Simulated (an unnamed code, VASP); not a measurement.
# Cross-check of SiC (Moissanite 3C) between VASP and the unnamed code, part 2 of 2

Wanted: the spread between two codes on one cell, functional and k mesh. The cell is taken from a series of runs on this material, whose earlier steps may have relaxed, scaled, displaced or heated it; both programs get it as it stands.

VASP 6.6.1 and the unnamed code.

So far: Set-up; the unnamed code: zone-centre phonons, PBE.

### Step 3. VASP: zone-centre phonons, PBE

Level of this step: PBE; plane waves and PAW (Si, C) (VASP).

The same cell, functional and mesh now go to VASP, with its own data sets.

Lines of VASP's logs that name or quote its potential files are left out.

Input file INCAR:

```
SYSTEM = SiC
PREC = Accurate
ENCUT = 600
EDIFF = 1E-08
NELM = 120
ISMEAR = 0
SIGMA = 0.01
LREAL = .FALSE.
ALGO = Normal
GGA = PE
NBANDS = 10
LORBIT = 11
LWAVE = .FALSE.
LCHARG = .FALSE.
ISIF = 2
IBRION = 8
LEPSILON = .TRUE.
LASPH = .TRUE.
GGA_COMPAT = .FALSE.
EFERMI = MIDGAP
KPAR = 2
```

Input file POSCAR:

```
SiC
1.0
    0.0000000000      2.1898541788      2.1898541788
    2.1898541788      0.0000000000      2.1898541788
    2.1898541788      2.1898541788      0.0000000000
Si C
1 1
Direct
    0.0000000000      0.0000000000      0.0000000000
    0.2500000000      0.2500000000      0.2500000000
```

Input file KPOINTS:

```
Automatic mesh
0
Gamma
12 12 12
0 0 0
```

PAW data sets: Si and C (PBE family, release 64).

Command:

```
mpirun -np 2 vasp_std
```

Numbers of over 12 decimals in the logs are rounded to 6 here.

What it wrote:

```text
[banner, memory and clock lines left out]
running    2 mpi-ranks, on    1 nodes
 distrk:  each k-point on    1 cores,    2 groups
 distr:  one band on    1 cores,    1 groups

 POSCAR found type information on POSCAR SiC
 POSCAR found :  2 types and       2 ions
 LDA part: xc-table for (Slater+PW92), standard interpolation
 POSCAR, INCAR and KPOINTS ok, starting setup
 FFT: planning ... GRIDC
 FFT: planning ... GRID_SOFT
 FFT: planning ... GRID
 WAVECAR not read
 entering main loop
       N       E                     dE             d eps       ncg     rms          rms(c)
DAV:   1     0.599359944115E+01    0.59936E+01   -0.43348E+03  1472   0.764E+02
DAV:   2    -0.161482722342E+02   -0.22142E+02   -0.21062E+02  1916   0.117E+02
DAV:   3    -0.168720847048E+02   -0.72381E+00   -0.72240E+00  1702   0.189E+01
DAV:   4    -0.168753121272E+02   -0.32274E-02   -0.32270E-02  1646   0.156E+00
DAV:   5    -0.168753279151E+02   -0.15788E-04   -0.15788E-04  1670   0.103E-01    0.865E+00
DAV:   6    -0.151157447724E+02    0.17596E+01   -0.67291E+00  1500   0.124E+01    0.380E+00
DAV:   7    -0.150696592216E+02    0.46086E-01   -0.35424E-01  1696   0.370E+00    0.175E+00
DAV:   8    -0.150620630720E+02    0.75961E-02   -0.20273E-02  1484   0.103E+00    0.163E-01
DAV:   9    -0.150622054937E+02   -0.14242E-03   -0.14787E-03  1886   0.234E-01    0.112E-01
DAV:  10    -0.150623149497E+02   -0.10946E-03   -0.21618E-04  1600   0.978E-02    0.244E-02
DAV:  11    -0.150623171613E+02   -0.22117E-05   -0.39745E-05  1636   0.350E-02    0.593E-03
DAV:  12    -0.150623175653E+02   -0.40402E-06   -0.16051E-06  1552   0.859E-03    0.985E-04
DAV:  13    -0.150623176085E+02   -0.43106E-07   -0.80748E-08  1600   0.219E-03    0.108E-03
DAV:  14    -0.150623175931E+02    0.15323E-07   -0.60428E-09  1038   0.563E-04    0.350E-04
DAV:  15    -0.150623175950E+02   -0.18407E-08   -0.71648E-10   750   0.204E-04
   1 F= -.15062318E+02 E0= -.15062318E+02  d E =0.000000E+00
 Linear response reoptimize wavefunctions to high precision
DAV:   1    -0.150623175956E+02   -0.67007E-09   -0.50138E-11   840   0.577E-05
DAV:   2    -0.150623175956E+02   -0.68212E-11   -0.34680E-12   742   0.169E-05
 Linear response G [H, r] |phi>, progress :
  Direction:   1
       N       E                     dE             d eps       ncg     rms
RMM:   1    -0.410832981105E+02   -0.41083E+02   -0.44541E+01  3683   0.441E+01
RMM:   2    -0.324353668019E+02    0.86479E+01   -0.21436E+00  2313   0.113E+01
RMM:   3    -0.324603228228E+02   -0.24956E-01   -0.13752E-02  2392   0.111E+00
RMM:   4    -0.324611068305E+02   -0.78401E-03    0.99667E-04  2511   0.129E-01
RMM:   5    -0.324612243037E+02   -0.11747E-03    0.13009E-04  2484   0.169E-02
RMM:   6    -0.324612369832E+02   -0.12679E-04    0.97168E-06  2601   0.238E-03
RMM:   7    -0.324612381888E+02   -0.12056E-05   -0.23930E-06  2418   0.398E-04
RMM:   8    -0.324612378126E+02    0.37618E-06    0.16532E-06  2084   0.111E-04
RMM:   9    -0.324612378625E+02   -0.49936E-07    0.70645E-07  1813   0.797E-05
RMM:  10    -0.324612380475E+02   -0.18501E-06   -0.47234E-06  1606   0.785E-05
RMM:  11    -0.324612379612E+02    0.86303E-07   -0.14112E-05  1304   0.789E-05
RMM:  12    -0.324612379483E+02    0.12877E-07   -0.17401E-05  1012   0.798E-05
 Linear response G [H, r] |phi>, progress :
  Direction:   2
       N       E                     dE             d eps       ncg     rms
RMM:   1    -0.385651837987E+02   -0.38565E+02   -0.52187E+01  3695   0.417E+01
RMM:   2    -0.325911665055E+02    0.59740E+01   -0.14498E+00  2290   0.976E+00
RMM:   3    -0.326156535855E+02   -0.24487E-01   -0.32357E-03  2368   0.919E-01
RMM:   4    -0.326166408628E+02   -0.98728E-03    0.10766E-03  2488   0.105E-01
RMM:   5    -0.326167553872E+02   -0.11452E-03    0.12440E-04  2488   0.136E-02
RMM:   6    -0.326167675929E+02   -0.12206E-04    0.66984E-06  2586   0.193E-03
RMM:   7    -0.326167687322E+02   -0.11394E-05   -0.44534E-06  2387   0.330E-04
RMM:   8    -0.326167689867E+02   -0.25446E-06   -0.65620E-06  2045   0.101E-04
RMM:   9    -0.326167691123E+02   -0.12556E-06   -0.53041E-06  1789   0.771E-05
RMM:  10    -0.326167690831E+02    0.29178E-07   -0.33132E-06  1607   0.765E-05
RMM:  11    -0.326167690869E+02   -0.38659E-08   -0.70850E-06  1307   0.777E-05
RMM:  12    -0.326167689970E+02    0.89981E-07   -0.61610E-07   993   0.763E-05
 Linear response G [H, r] |phi>, progress :
  Direction:   3
       N       E                     dE             d eps       ncg     rms
RMM:   1    -0.257285138829E+02   -0.25729E+02    0.88673E+01  3512   0.428E+01
RMM:   2    -0.223336195696E+02    0.33949E+01   -0.22073E+00  2286   0.106E+01
RMM:   3    -0.223296062465E+02    0.40133E-02   -0.28919E-02  2333   0.108E+00
RMM:   4    -0.223291593228E+02    0.44692E-03   -0.35554E-04  2489   0.130E-01
RMM:   5    -0.223291581724E+02    0.11504E-05   -0.43958E-06  2450   0.178E-02
RMM:   6    -0.223291584435E+02   -0.27108E-06    0.14873E-07  2527   0.261E-03
RMM:   7    -0.223291585229E+02   -0.79371E-07   -0.30310E-06  2341   0.433E-04
RMM:   8    -0.223291585878E+02   -0.64899E-07   -0.21034E-06  2048   0.105E-04
RMM:   9    -0.223291585612E+02    0.26522E-07   -0.39749E-07  1689   0.621E-05
RMM:  10    -0.223291585617E+02   -0.46387E-09   -0.19115E-06  1483   0.601E-05
[...]
Linear response to external field, progress :
  Direction:   1
       N       E                     dE             d eps       ncg     rms          rms(c)
RMM:   1    -0.353911880570E+00   -0.35391E+00   -0.14127E+00 12840   0.255E+00
RMM:   2    -0.362452511776E+00   -0.85406E-02   -0.26080E-03  8950   0.365E-01    0.877E-01
RMM:   3    -0.356547648959E+00    0.59049E-02   -0.46684E-03  9028   0.420E-01    0.521E-01
RMM:   4    -0.372318782092E+00   -0.15771E-01   -0.59141E-03  9011   0.486E-01    0.879E-02
RMM:   5    -0.376190578568E+00   -0.38718E-02   -0.16292E-04  9054   0.948E-02    0.126E-02
RMM:   6    -0.376382242082E+00   -0.19166E-03   -0.22878E-06  9440   0.116E-02    0.591E-03
RMM:   7    -0.376516605751E+00   -0.13436E-03   -0.73545E-07  9149   0.692E-03    0.488E-04
RMM:   8    -0.376521685516E+00   -0.50798E-05   -0.10853E-08  9848   0.617E-04    0.194E-04
RMM:   9    -0.376521153774E+00    0.53174E-06   -0.25650E-09  9263   0.332E-04    0.331E-05
RMM:  10    -0.376521406648E+00   -0.25287E-06   -0.82133E-11  6158   0.333E-05    0.722E-06
 change of polarisation eV/A/(eV/A) component  1 :     0.698     0.177     0.105
 dielectric tensor                  component  1 :     7.012     1.523     0.907
 Linear response to external field, progress :
  Direction:   2
       N       E                     dE             d eps       ncg     rms          rms(c)
RMM:   1    -0.353911865623E+00   -0.35391E+00   -0.14127E+00 12840   0.255E+00
RMM:   2    -0.362452502073E+00   -0.85406E-02   -0.26082E-03  8952   0.365E-01    0.877E-01
RMM:   3    -0.356547472888E+00    0.59050E-02   -0.46695E-03  9024   0.420E-01    0.521E-01
RMM:   4    -0.372318486463E+00   -0.15771E-01   -0.59149E-03  9010   0.486E-01    0.879E-02
RMM:   5    -0.376190381803E+00   -0.38719E-02   -0.16289E-04  9054   0.949E-02    0.126E-02
RMM:   6    -0.376382128060E+00   -0.19175E-03   -0.22823E-06  9439   0.116E-02    0.591E-03
RMM:   7    -0.376516468653E+00   -0.13434E-03   -0.73619E-07  9147   0.692E-03    0.487E-04
RMM:   8    -0.376521579907E+00   -0.51113E-05   -0.10230E-08  9838   0.617E-04    0.195E-04
RMM:   9    -0.376521052209E+00    0.52770E-06   -0.27517E-09  9263   0.333E-04    0.355E-05
RMM:  10    -0.376521289854E+00   -0.23765E-06    0.72058E-11  6099   0.317E-05    0.952E-06
 change of polarisation eV/A/(eV/A) component  2 :     0.129     0.698     0.132
 dielectric tensor                  component  2 :     1.109     7.012     1.138
 Linear response to external field, progress :
  Direction:   3
       N       E                     dE             d eps       ncg     rms          rms(c)
RMM:   1    -0.353911928077E+00   -0.35391E+00   -0.14127E+00 12841   0.255E+00
RMM:   2    -0.362452512691E+00   -0.85406E-02   -0.26079E-03  8950   0.365E-01    0.877E-01
RMM:   3    -0.356547454780E+00    0.59051E-02   -0.46688E-03  9028   0.420E-01    0.521E-01
RMM:   4    -0.372318515384E+00   -0.15771E-01   -0.59142E-03  9012   0.486E-01    0.879E-02
RMM:   5    -0.376190396637E+00   -0.38719E-02   -0.16293E-04  9056   0.949E-02    0.126E-02
RMM:   6    -0.376382127257E+00   -0.19173E-03   -0.22926E-06  9437   0.116E-02    0.591E-03
RMM:   7    -0.376516466374E+00   -0.13434E-03   -0.73803E-07  9149   0.692E-03    0.487E-04
RMM:   8    -0.376521578637E+00   -0.51123E-05   -0.10732E-08  9862   0.616E-04    0.195E-04
RMM:   9    -0.376521049970E+00    0.52867E-06   -0.27491E-09  9256   0.333E-04    0.355E-05
RMM:  10    -0.376521288522E+00   -0.23855E-06   -0.94422E-11  6098   0.317E-05    0.958E-06
 change of polarisation eV/A/(eV/A) component  3 :     0.108     0.174     0.698
 dielectric tensor                  component  3 :     0.933     1.497     7.012
 Linear response DOF=           2
 Linear response progress:
  Degree of freedom:   1/  2
       N       E                     dE             d eps       ncg     rms          rms(c)
RMM:   1    -0.159224607093E-01   -0.15922E-01   -0.54228E-03 13390   0.858E-01
RMM:   2    -0.139557793400E-01    0.19667E-02   -0.69317E-04  8610   0.192E-01    0.123E-01
RMM:   3    -0.138377728278E-01    0.11801E-03    0.59730E-05  8781   0.479E-02    0.711E-02
RMM:   4    -0.138730242348E-01   -0.35251E-04    0.75252E-05  8752   0.530E-02    0.868E-03
RMM:   5    -0.138618799654E-01    0.11144E-04    0.14070E-05  8984   0.111E-02    0.180E-03
RMM:   6    -0.138587357047E-01    0.31443E-05    0.29434E-06  9106   0.146E-03    0.729E-04
RMM:   7    -0.138573117928E-01    0.14239E-05    0.77517E-07  9163   0.407E-04    0.103E-04
RMM:   8    -0.138574441905E-01   -0.13240E-06    0.49645E-09  9312   0.972E-05    0.163E-05
RMM:   9    -0.138574703594E-01   -0.26169E-07   -0.13245E-08  9553   0.297E-05    0.100E-05
RMM:  10    -0.138574421361E-01    0.28223E-07    0.12971E-09  9475   0.733E-06    0.805E-07
RMM:  11    -0.138574422793E-01   -0.14321E-09   -0.47315E-09  7165   0.204E-06    0.230E-07
 first order change of Fermi-energy  -0.15845E+01
 force on displaced ion       1 direction 1 : -18.569   0.000   0.000
 Born effective charge ion    1 direction 1 :   2.683   0.000   0.000
 Linear response progress:
  Degree of freedom:   2/  2
       N       E                     dE             d eps       ncg     rms          rms(c)
RMM:   1    -0.125764995264E+00   -0.12576E+00    0.67611E-02 12344   0.206E+00
RMM:   2    -0.123370327703E+00    0.23947E-02   -0.22374E-03  8568   0.393E-01    0.193E-01
RMM:   3    -0.123580657979E+00   -0.21033E-03   -0.65322E-04  8415   0.163E-01    0.968E-02
RMM:   4    -0.124682822022E+00   -0.11022E-02   -0.51925E-04  8400   0.139E-01    0.194E-02
RMM:   5    -0.124672042573E+00    0.10779E-04   -0.56129E-06  8985   0.230E-02    0.180E-03
RMM:   6    -0.124678886566E+00   -0.68440E-05    0.28590E-08  9296   0.237E-03    0.980E-04
RMM:   7    -0.124673851254E+00    0.50353E-05    0.13193E-07  9139   0.876E-04    0.744E-05
RMM:   8    -0.124674761648E+00   -0.91039E-06   -0.48182E-09  9503   0.125E-04    0.338E-05
RMM:   9    -0.124674697664E+00    0.63985E-07   -0.10771E-08  9516   0.558E-05    0.478E-06
RMM:  10    -0.124674681996E+00    0.15668E-07    0.33293E-09  9875   0.844E-06    0.295E-06
RMM:  11    -0.124674694332E+00   -0.12336E-07    0.15349E-08  8379   0.769E-06    0.359E-07
RMM:  12    -0.124674691935E+00    0.23972E-08    0.15540E-09  6252   0.335E-06    0.102E-07
 first order change of Fermi-energy   0.15848E+01
 force on displaced ion       2 direction 1 : -18.570   0.000   0.000
 Born effective charge ion    2 direction 1 :  -2.685   0.000   0.000
 Born effective charges drift removed
 Linear response finished
```

Hardware: 2 MPI ranks of Intel Xeon Platinum 8259CL at 2.50GHz (Skylake/Cascade Lake), shared host.

From OUTCAR (step 3):

```text
ion  position               nearest neighbor table
   1  0.000  0.000  0.000-   2 1.90   2 1.90   2 1.90   2 1.90
   2  0.250  0.250  0.250-   1 1.90   1 1.90   1 1.90   1 1.90

  LATTYP: Found a face centered cubic cell.
 ALAT       =     4.3797083576

 Subroutine GETGRP returns: Found 24 space group operations
 (whereof 24 operations were pure point group operations)

The static configuration has the point symmetry T_d .

 Found     72 irreducible k-points:

   k-points           NKPTS =     72   k-points in BZ     NKDIM =     72   number of bands    NBANDS=     10

   dimension x,y,z NGX =    28 NGY =   28 NGZ =   28
   dimension x,y,z NGXF=    56 NGYF=   56 NGZF=   56

   ENCUT  =  600.0 eV  44.10 Ry    6.64 a.u.   6.19  6.19  6.19*2*pi/ulx,y,z

   NELECT =       8.0000    total number of electrons

 k-points in reciprocal lattice and weights: Automatic mesh
   0.00000000  0.00000000  0.00000000       0.001
   0.08333333  0.00000000  0.00000000       0.005
   0.16666667  0.00000000  0.00000000       0.005
   0.25000000  0.00000000  0.00000000       0.005
   0.33333333  0.00000000  0.00000000       0.005
   0.41666667  0.00000000  0.00000000       0.005
   0.50000000  0.00000000  0.00000000       0.002
   0.08333333  0.08333333  0.00000000       0.003
   0.16666667  0.08333333  0.00000000       0.014
[...]
-0.33333333  0.50000000  0.16666667       0.007
  -0.25000000  0.50000000  0.25000000       0.003

 average (electrostatic) potential at core
       1 -80.5793       2 -44.9974

  Total       -0.0239295     -0.0239295     -0.0239295     -0.0000000      0.0000000     -0.0000000
  in kB       -1.8254448     -1.8254448     -1.8254448     -0.0000000      0.0000000     -0.0000000
  external PRESSURE =      -1.8254448 kB  Pullay stress =       0.0000000 kB

  energy-cutoff  :      600.00
  volume of cell :       21.00
      direct lattice vectors                 reciprocal lattice vectors
     0.000000000  2.189854179  2.189854179    -0.228325705  0.228325705  0.228325705
     2.189854179  0.000000000  2.189854179     0.228325705 -0.228325705  0.228325705
     2.189854179  2.189854179  0.000000000     0.228325705  0.228325705 -0.228325705

 POSITION                                       TOTAL-FORCE (eV/Angst)
 -----------------------------------------------------------------------------------
      0.00000      0.00000      0.00000         0.000000      0.000000      0.000000
      1.09493      1.09493      1.09493        -0.000000     -0.000000     -0.000000
 -----------------------------------------------------------------------------------
    total drift:                               -0.000000     -0.000000     -0.000000

 MACROSCOPIC STATIC DIELECTRIC TENSOR (including local field effects in DFT)
 ------------------------------------------------------
           7.011914     0.000000    -0.000000
          -0.000000     7.011914     0.000000
          -0.000000    -0.000000     7.011914
 ------------------------------------------------------

 PIEZOELECTRIC TENSOR (including local field effects)  for field in x, y, z        (C/m^2)
          XX          YY          ZZ          XY          YZ          ZX
  --------------------------------------------------------------------------------
  x    -0.00000     0.00000     0.00000     0.00000    -0.98236     0.00000
  y     0.00000     0.00000     0.00000    -0.00000     0.00000    -0.98236
  z     0.00000     0.00000    -0.00000    -0.98236    -0.00000     0.00000

 BORN EFFECTIVE CHARGES (including local field effects) (in |e|, cummulative output)
 ---------------------------------------------------------------------------------
 ion    1
    1     2.68354     0.00000     0.00000
    2     0.00000     2.68354     0.00000
    3     0.00000     0.00000     2.68354
 ion    2
    1    -2.68354     0.00000     0.00000
    2     0.00000    -2.68354     0.00000
    3     0.00000     0.00000    -2.68354

 Eigenvectors and eigenvalues of the dynamical matrix
 ----------------------------------------------------

   1 f  =   23.226008 THz   145.933309 2PiTHz  774.736218 cm-1    96.055006 meV
             X         Y         Z           dx          dy          dz
      0.000000  0.000000  0.000000    -0.547314    0.000000    0.000000
      1.094927  1.094927  1.094927     0.836927    0.000000    0.000000

   2 f  =   23.226008 THz   145.933309 2PiTHz  774.736218 cm-1    96.055006 meV
             X         Y         Z           dx          dy          dz
      0.000000  0.000000  0.000000     0.000000    0.547314    0.000000
      1.094927  1.094927  1.094927     0.000000   -0.836927    0.000000

   3 f  =   23.226008 THz   145.933309 2PiTHz  774.736218 cm-1    96.055006 meV
             X         Y         Z           dx          dy          dz
      0.000000  0.000000  0.000000     0.000000    0.000000   -0.547314
      1.094927  1.094927  1.094927     0.000000    0.000000    0.836927

   4 f/i=    0.000086 THz     0.000543 2PiTHz    0.002881 cm-1     0.000357 meV
             X         Y         Z           dx          dy          dz
      0.000000  0.000000  0.000000     0.000000   -0.836927    0.000000
      1.094927  1.094927  1.094927     0.000000   -0.547314    0.000000

   5 f/i=    0.000086 THz     0.000543 2PiTHz    0.002881 cm-1     0.000357 meV
             X         Y         Z           dx          dy          dz
      0.000000  0.000000  0.000000     0.000000    0.000000    0.836927
      1.094927  1.094927  1.094927     0.000000    0.000000    0.547314

   6 f/i=    0.000086 THz     0.000543 2PiTHz    0.002881 cm-1     0.000357 meV
             X         Y         Z           dx          dy          dz
      0.000000  0.000000  0.000000    -0.836927    0.000000    0.000000
      1.094927  1.094927  1.094927    -0.547314    0.000000    0.000000

 MACROSCOPIC STATIC DIELECTRIC TENSOR IONIC CONTRIBUTION
 ------------------------------------------------------
           3.341234     0.000000    -0.000000
           0.000000     3.341234     0.000000
          -0.000000     0.000000     3.341234
 ------------------------------------------------------

 ELASTIC MODULI CONTR FROM IONIC RELAXATION (kBar)
 Direction    XX          YY          ZZ          XY          YZ          ZX
 --------------------------------------------------------------------------------
 XX          -0.0000      0.0000      0.0000     -0.0000      0.0000      0.0000
 YY           0.0000     -0.0000     -0.0000     -0.0000     -0.0000      0.0000
 ZZ           0.0000     -0.0000     -0.0000      0.0000     -0.0000      0.0000
 XY          -0.0000     -0.0000      0.0000   -210.9329      0.0000     -0.0000
 YZ           0.0000     -0.0000     -0.0000      0.0000   -210.9329     -0.0000
 ZX           0.0000      0.0000      0.0000     -0.0000     -0.0000   -210.9329
 --------------------------------------------------------------------------------

 PIEZOELECTRIC TENSOR IONIC CONTR  for field in x, y, z        (C/m^2)
          XX          YY          ZZ          XY          YZ          ZX
  --------------------------------------------------------------------------------
  x    -0.00000     0.00000     0.00000    -0.00000     0.78995     0.00000
  y    -0.00000    -0.00000    -0.00000     0.00000     0.00000     0.78995
  z     0.00000     0.00000    -0.00000     0.78995    -0.00000     0.00000
```

Energies printed during the response cycles are not total energies of the cell.

### Step 4. Side by side

Known differences besides the potentials themselves: fixed occupations in the unnamed code, narrow Gaussian smearing in VASP; VASP's response is taken on the typed mesh, the unnamed code refines its own for the field response alone; the cutoff is 420 eV in the unnamed code and 600 eV in VASP. Total energies have different zeros and are not compared.

Both answers:

| quantity | unnamed code | VASP | difference |
| --- | --- | --- | --- |
| ε∞ xx | 7.00 | 7.01 | -0.15 % |
| ε∞ yy | 7.00 | 7.01 | -0.15 % |
| ε∞ zz | 7.00 | 7.01 | -0.15 % |
| Born charge of Si1 (mean of the diagonal) (e) | 2.70 | 2.68 | +0.02 |
| Born charge of C2 (mean of the diagonal) (e) | -2.70 | -2.68 | -0.02 |
| optical mode 1 to 3 (cm⁻¹) | 774.9 | 774.7 | +0.02 % |

Modes are paired by rising frequency, not by their patterns, so a pair may set unlike modes beside each other; they are those without the splitting of longitudinal modes.

### Step 5. Outcome

| Quantity | Value |
| --- | --- |
| r.m.s. difference of the optical zone-centre modes, each program's sorted by frequency (zone-centre phonons, PBE) | 0.17 cm⁻¹ |

The r.m.s. difference of the optical zone-centre modes, each program's sorted by frequency is 0.17 cm⁻¹ (zone-centre phonons, PBE). How closely two codes agree says nothing of how well the functional describes the real material.

[Lines on the potential files, build, host, timing and source positions are cut from VASP's logs without a mark.]

[Logs are printed without paths, hosts, clocks, repeated set-up lines and the standing remarks that a program may print on its own settings, such as how far it seeks lower states.]

[Hosts, paths, dates, database ids (printed as entryN), source tags and the programs' standing remarks are cut or masked in the printed files.]

[VASP runs that did not converge can be left out without a line of their own.]
